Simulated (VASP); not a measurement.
# Na5Bi2 (a cell with a defect) in VASP: notebook

The runs below take Na5Bi2 (a cell with a defect) through single point, with PBE.

All numbers are computed with VASP 6.6.1; they aren't measurements. Logs are shortened: lines on timing, memory, paths and dates and some standing lists are left out, and cuts for length are marked.

## Step 1: The structure

The cell holds a defect, 7 atoms: a = 5.460 Å, b = 5.460 Å, c = 9.676 Å, α = 90.00°, β = 90.00°, γ = 120.00°.

## Step 2: Single point, PBE

INCAR reads:

```
PREC = Accurate
ENCUT = 520
EDIFF = 1E-6
ISMEAR = 1
SIGMA = 0.15
LREAL = False
LASPH = True
NELM = 60
ALGO = Fast
ISIF = 2
LWAVE = False
LCHARG = True
GGA = PE
LELF = True
LVHAR = True
NBANDS = 42
```

KPOINTS reads:

```
Automatic mesh
0
Gamma
  3 3 2
```

POSCAR reads:

```
Na5Bi2
1.0
    5.4598920000      0.0000000000      0.0000000000
   -2.7299460000      4.7284090000      0.0000000000
    0.0000000000      0.0000000000      9.6760760000
Bi Na
2 5
Direct
    0.3322621967      0.6647309909      0.2605903467
    0.6655611323      0.3316834479      0.7728632971
   -0.0010702505     -0.0019397645      0.2393283186
   -0.0011088333     -0.0016367027      0.6965326647
    0.6655953362      0.3314448898      0.0964997588
    0.3322369046      0.6649522070      0.9008566076
    0.6655671886      0.3314307201      0.4453450965
```

Potentials or basis: VASP PAW PBE potentials, release 64 (Bi_d, Na_pv).

On the command line:

```sh
$ cat potpaw_PBE.64/Bi_d/POTCAR potpaw_PBE.64/Na_pv/POTCAR > POTCAR
$ mpirun -np 1 vasp_std > vasp.out
```

OUTCAR:

```text
PREC = Accurate
   ENCUT = 520
   EDIFF = 1E-6
   ISMEAR = 1
   LREAL = False
   LASPH = True
   NELM = 60
   ISIF = 2
   GGA = PE

 ion  position               nearest neighbor table
   1  0.332  0.665  0.261-   3 3.16   3 3.16   3 3.16
   2  0.666  0.332  0.773-   5 3.13   7 3.17   4 3.24   4 3.24   4 3.24
   3  0.999  0.998  0.239-   1 3.16   1 3.16   1 3.16
   4  0.999  0.998  0.697-   2 3.24   2 3.24   2 3.24
   5  0.666  0.331  0.096-   2 3.13
   6  0.332  0.665  0.901-
   7  0.666  0.331  0.445-   2 3.17

  LATTYP: Found a hexagonal cell.
 ALAT       =     5.4598920000
 C/A-ratio  =     1.7722101463

  Lattice vectors:

 A1 = (   5.4598920000,   0.0000000000,   0.0000000000)
 A2 = (  -2.7299460000,   4.7284090000,   0.0000000000)
 A3 = (   0.0000000000,   0.0000000000,   9.6760760000)

Analysis of symmetry for initial positions (statically):
=====================================================================
 Subroutine PRICEL returns:
 Original cell was already a primitive cell.

 Routine SETGRP: Setting up the symmetry group for a
 hexagonal supercell.

 Subroutine GETGRP returns: Found  1 space group operations
 (whereof  1 operations were pure point group operations)
 out of a pool of 24 trial point group operations.

The static configuration has the point symmetry C_1 .

Analysis of symmetry for dynamics (positions and initial velocities):
=====================================================================
 Subroutine PRICEL returns:
 Original cell was already a primitive cell.

 Routine SETGRP: Setting up the symmetry group for a
 hexagonal supercell.

 Subroutine GETGRP returns: Found  1 space group operations
 (whereof  1 operations were pure point group operations)
 out of a pool of 24 trial point group operations.

The dynamic configuration has the point symmetry C_1 .

 Subroutine INISYM returns: Found  1 space group operations
 (whereof  1 operations are pure point group operations),
 and found     1 'primitive' translations

----------------------------------------------------------------------------------------

                                     Primitive cell

  volume of cell :     249.8034

  direct lattice vectors                    reciprocal lattice vectors
     5.459892000  0.000000000  0.000000000     0.183153806  0.105743814  0.000000000
    -2.729946000  4.728409000  0.000000000     0.000000000  0.211487627  0.000000000
     0.000000000  0.000000000  9.676076000     0.000000000  0.000000000  0.103347679

  length of vectors
     5.459892000  5.459895313  9.676076000     0.211487756  0.211487627  0.103347679

  position of ions in fractional coordinates (direct lattice)
     0.332262197  0.664730991  0.260590347
     0.665561132  0.331683448  0.772863297
     0.998929750  0.998060235  0.239328319
     0.998891167  0.998363297  0.696532665
     0.665595336  0.331444890  0.096499759
     0.332236905  0.664952207  0.900856608
     0.665567189  0.331430720  0.445345096

  ion indices of the primitive-cell ions
   primitive index   ion index
                 1           1
                 2           2
                 3           3
                 4           4
                 5           5
                 6           6
                 7           7

----------------------------------------------------------------------------------------

 KPOINTS: Automatic mesh

Automatic generation of k-mesh.
 Grid dimensions read from file:
 generate k-points for:    3    3    2

 Generating k-lattice:

  Cartesian coordinates                     Fractional coordinates (reciprocal lattice)
     0.061051269  0.035247938  0.000000000     0.333333333 -0.000000000  0.000000000
     0.000000000  0.070495876  0.000000000     0.000000000  0.333333333  0.000000000
     0.000000000  0.000000000  0.051673840     0.000000000  0.000000000  0.500000000

  Length of vectors
     0.070495919  0.070495876  0.051673840

  Shift w.r.t. Gamma in fractional coordinates (k-lattice)
     0.000000000  0.000000000  0.000000000

 Subroutine IBZKPT returns following result:
 ===========================================

 Found     10 irreducible k-points:

 Following reciprocal coordinates:
            Coordinates               Weight
  0.000000  0.000000  0.000000      1.000000
  0.333333  0.000000  0.000000      2.000000
  0.000000  0.333333  0.000000      2.000000
 -0.333333  0.333333  0.000000      2.000000
  0.333333  0.333333  0.000000      2.000000
  0.000000  0.000000  0.500000      1.000000
  0.333333  0.000000  0.500000      2.000000
  0.000000  0.333333  0.500000      2.000000
 -0.333333  0.333333  0.500000      2.000000
  0.333333  0.333333  0.500000      2.000000
   k-points           NKPTS =     10   k-points in BZ     NKDIM =     10   number of bands    NBANDS=     42
   number of dos      NEDOS =    301   number of ions     NIONS =      7
   total plane-waves  NPLWV = 127008
   dimension x,y,z NGX =    42 NGY =   42 NGZ =   72
   dimension x,y,z NGXF=    84 NGYF=   84 NGZF=  144
   ions per type =               2   5
   NGX,Y,Z   is equivalent  to a cutoff of  12.79, 12.79, 12.37 a.u.
   NGXF,Y,Z  is equivalent  to a cutoff of  25.58, 25.58, 24.74 a.u.
 SYSTEM =  unknown system
   PREC   = accura    normal or accurate (medium, high low for compatibility)
   ISTART =      0    job   : 0-new  1-cont  2-samecut
   ICHARG =      2    charge: 1-file 2-atom 10-const
   ISPIN  =      1    spin polarized calculation?
   LNONCOLLINEAR =      F non collinear calculations
   LSORBIT =      F    spin-orbit coupling
   LASPH  =      T    aspherical Exc in radial PAW
   ENCUT  =  520.0 eV  38.22 Ry    6.18 a.u.  10.15 10.15 17.99*2*pi/ulx,y,z
   NELM   =     60;   NELMIN=  2; NELMDL= -5     # of ELM steps
   EDIFF  = 0.1E-05   stopping-criterion for ELM
   LREAL  =      F    real-space projection
   EDIFFG = 0.1E-04   stopping-criterion for IOM
   NSW    =      0    number of steps for IOM
   IBRION =     -1    ionic relax: 0-MD 1-quasi-New 2-CG
   NFREE  =      0    steps in history (QN), initial steepest desc. (CG)
   ISIF   =      2    stress and relaxation
   ISYM   =      2    0-nonsym 1-usesym 2-fastsym
   POTIM  = 0.5000    time-step for ionic-motion
   TEBEG  =    0.0;   TEEND  =   0.0 temperature during run
   PSTRESS=    0.0 pullay stress
   NELECT =      65.0000    total number of electrons
   NUPDOWN=      -1.0000    fix difference up-down
   EMIN   =  10.00;   EMAX   =-10.00  energy-range for DOS
   EFERMI =   0.00;   METHOD = LEGACY
   ISMEAR =     1;   SIGMA  =   0.15  broadening in eV -4-tet -1-fermi 0-gaus
   EFERMI_NEDOS =   21; number of points for ismear=-14 and -15
   IALGO  =     68    algorithm
   IMIX   =      4    mixing-type and parameters
     AMIX     =   0.40;   BMIX     =  1.00
     AMIX_MAG =   1.60;   BMIX_MAG =  1.00
  volume/ion in A,a.u.               =      35.69       240.82
  Fermi-wavevector in a.u.,A,eV,Ry     =   1.045153  1.975053 14.862250  1.092345
  Thomas-Fermi vector in A             =   2.179936
   LORBIT       =      0    0 simple, 1 ext, 2 COOP (PROOUT), +10 PAW based schemes
   GGA     = PE    functional components
   LHFCALC =     F    Hartree Fock is set to
   AEXX    =    0.0000 exact exchange contribution
   IVDW    =     0    specifies the selected vdW correction
   LEPSILON=     F    determine dielectric tensor
   LRPA    =     F    only Hartree local field effects (RPA)
 non-spin polarized calculation
 RMM-DIIS sequential band-by-band and
 Methfessel and Paxton  Order N= 1 SIGMA  =   0.15
  energy-cutoff  :      520.00
  volume of cell :      249.80
 maximum number of plane-waves:      6738
 NGX is ok and might be reduce to    42
   NGX = 21   NGY = 21   NGZ = 35

 number of electron      65.0000016 magnetization

 Free energy of the ion-electron system (eV)
  ---------------------------------------------------
  ext. energy  EPLUGINS =         0.00000000
  ---------------------------------------------------
  free energy    TOTEN  =       -16.03021815 eV

  energy without entropy =      -16.01510948  energy(sigma->0) =      -16.02518193

 E-fermi :   1.1248     XC(G=0):  -7.2397

 val. band max:        1.1043734843   @ k =   0.0000   0.0000   0.0000
 cond. band min:       1.1327433509   @ k =   0.0000   0.0000   0.5000
 fundamental gap:      0.0283698665
 Fermi energy:         1.1247613630

 k-point     1 :       0.0000    0.0000    0.0000
  band No.  band energies     occupation
      1     -23.0609      2.00000
      2     -23.0608      2.00000
      3     -23.0503      2.00000
      4     -23.0035      2.00000
      5     -22.9889      2.00000
      6     -22.9628      2.00000
[... 34 lines left out ...]
     41       5.8641      0.00000
     42       6.6106      0.00000

 k-point     2 :       0.3333    0.0000    0.0000
  band No.  band energies     occupation
      1     -23.0612      2.00000
      2     -23.0610      2.00000
      3     -23.0505      2.00000
      4     -23.0041      2.00000
      5     -22.9890      2.00000
      6     -22.9636      2.00000
[... 34 lines left out ...]
     41       6.6056      0.00000
     42       6.6343      0.00000

 k-point     3 :       0.0000    0.3333    0.0000
  band No.  band energies     occupation
      1     -23.0612      2.00000
      2     -23.0610      2.00000
      3     -23.0505      2.00000
      4     -23.0041      2.00000
      5     -22.9890      2.00000
      6     -22.9636      2.00000
[... 34 lines left out ...]
     41       6.6062      0.00000
     42       6.6367      0.00000

 k-point     4 :      -0.3333    0.3333    0.0000
  band No.  band energies     occupation
      1     -23.0612      2.00000
      2     -23.0610      2.00000
      3     -23.0505      2.00000
      4     -23.0041      2.00000
      5     -22.9890      2.00000
      6     -22.9637      2.00000
[... 34 lines left out ...]
     41       6.6064      0.00000
     42       6.6351      0.00000

 k-point     5 :       0.3333    0.3333    0.0000
  band No.  band energies     occupation
      1     -23.0613      2.00000
      2     -23.0612      2.00000
      3     -23.0505      2.00000
      4     -23.0044      2.00000
      5     -22.9890      2.00000
      6     -22.9656      2.00000
[... 34 lines left out ...]
     41       6.0834      0.00000
     42       6.7212      0.00000

 k-point     6 :       0.0000    0.0000    0.5000
  band No.  band energies     occupation
      1     -23.0609      2.00000
      2     -23.0608      2.00000
      3     -23.0501      2.00000
      4     -23.0035      2.00000
      5     -22.9890      2.00000
      6     -22.9628      2.00000
[... 34 lines left out ...]
     41       5.5727      0.00000
     42       7.2772      0.00000

 k-point     7 :       0.3333    0.0000    0.5000
  band No.  band energies     occupation
      1     -23.0612      2.00000
      2     -23.0610      2.00000
      3     -23.0502      2.00000
      4     -23.0041      2.00000
      5     -22.9890      2.00000
      6     -22.9636      2.00000
[... 34 lines left out ...]
     41       6.1876      0.00000
     42       6.6878      0.00000

 k-point     8 :       0.0000    0.3333    0.5000
  band No.  band energies     occupation
      1     -23.0612      2.00000
      2     -23.0610      2.00000
      3     -23.0502      2.00000
      4     -23.0041      2.00000
      5     -22.9890      2.00000
      6     -22.9636      2.00000
[... 34 lines left out ...]
     41       6.1867      0.00000
     42       6.6715      0.00000

 k-point     9 :      -0.3333    0.3333    0.5000
  band No.  band energies     occupation
      1     -23.0612      2.00000
      2     -23.0610      2.00000
      3     -23.0502      2.00000
      4     -23.0041      2.00000
      5     -22.9890      2.00000
      6     -22.9637      2.00000
[... 34 lines left out ...]
     41       6.1899      0.00000
     42       6.7062      0.00000

 k-point    10 :       0.3333    0.3333    0.5000
  band No.  band energies     occupation
      1     -23.0613      2.00000
      2     -23.0612      2.00000
      3     -23.0502      2.00000
      4     -23.0044      2.00000
      5     -22.9890      2.00000
      6     -22.9656      2.00000
[... 34 lines left out ...]
     41       6.3515      0.00000
     42       6.5191      0.00000

------------------------ aborting loop because EDIFF is reached ----------------------------------------

  FORCE on cell =-STRESS in cart. coord.  units (eV):
  Direction    XX          YY          ZZ          XY          YZ          ZX
  --------------------------------------------------------------------------------------
  -------------------------------------------------------------------------------------
  Total       -0.9004669     -0.9031124     -0.1393986     -0.0007496      0.0010372     -0.0007075
  in kB       -5.7753721     -5.7923399     -0.8940679     -0.0048078      0.0066520     -0.0045377
  external PRESSURE =      -4.1539266 kB  Pullay stress =       0.0000000 kB

 VOLUME and BASIS-vectors are now :
 -----------------------------------------------------------------------------
  energy-cutoff  :      520.00
  volume of cell :      249.80
      direct lattice vectors                 reciprocal lattice vectors
     5.459892000  0.000000000  0.000000000     0.183153806  0.105743814  0.000000000
    -2.729946000  4.728409000  0.000000000     0.000000000  0.211487627  0.000000000
     0.000000000  0.000000000  9.676076000     0.000000000  0.000000000  0.103347679

 POSITION                                       TOTAL-FORCE (eV/Angst)
 -----------------------------------------------------------------------------------
     -0.00056      3.14312      2.52149        -0.000076      0.000194      0.003265
      2.72841      1.56834      7.47828         0.000139     -0.000035     -0.003838
      2.72940      4.71924      2.31576        -0.000115      0.000056     -0.001014
      2.72836      4.72067      6.73970         0.000147     -0.000235     -0.004491
      2.72925      1.56721      0.93374        -0.000086      0.000022      0.002278
     -0.00131      3.14417      8.71676         0.000057     -0.000122      0.005067
      2.72914      1.56714      4.30919        -0.000066      0.000119     -0.001267
 -----------------------------------------------------------------------------------
    total drift:                                0.000292      0.002226     -0.000740

  FREE ENERGIE OF THE ION-ELECTRON SYSTEM (eV)
  ---------------------------------------------------
  free  energy   TOTEN  =       -16.0302181469 eV

  energy  without entropy=      -16.0151094815  energy(sigma->0) =      -16.02518193
```

Wall time 55 s (1 thread of Intel Xeon 6975P-C (Granite Rapids), shared host); peak memory 0.38 GiB.

Results:

```yaml
Free_energy: -16.0302 eV
Pressure: -0.4 GPa
Largest_force: 0.005 eV/Å
Band_gap_on_the_k_mesh: none (metal or under the smearing width)
```

Forces in eV/Å, atoms in the order of the input:
```
Bi   0.000  0.000  0.003
Bi   0.000  0.000 -0.004
Na   0.000  0.000 -0.001
Na   0.000  0.000 -0.004
Na   0.000  0.000  0.002
Na   0.000  0.000  0.005
Na   0.000  0.000 -0.001
```

Stress tensor (GPa, compression positive):
```
-0.58  0.00  0.00
 0.00 -0.58  0.00
 0.00  0.00 -0.09
```

Caveat: the k mesh is coarse (spacing up to 0.44 Å⁻¹), so the values aren't converged; spin-orbit coupling is left out, which moves the levels of the heavy elements.

[end of part 1 of 2]
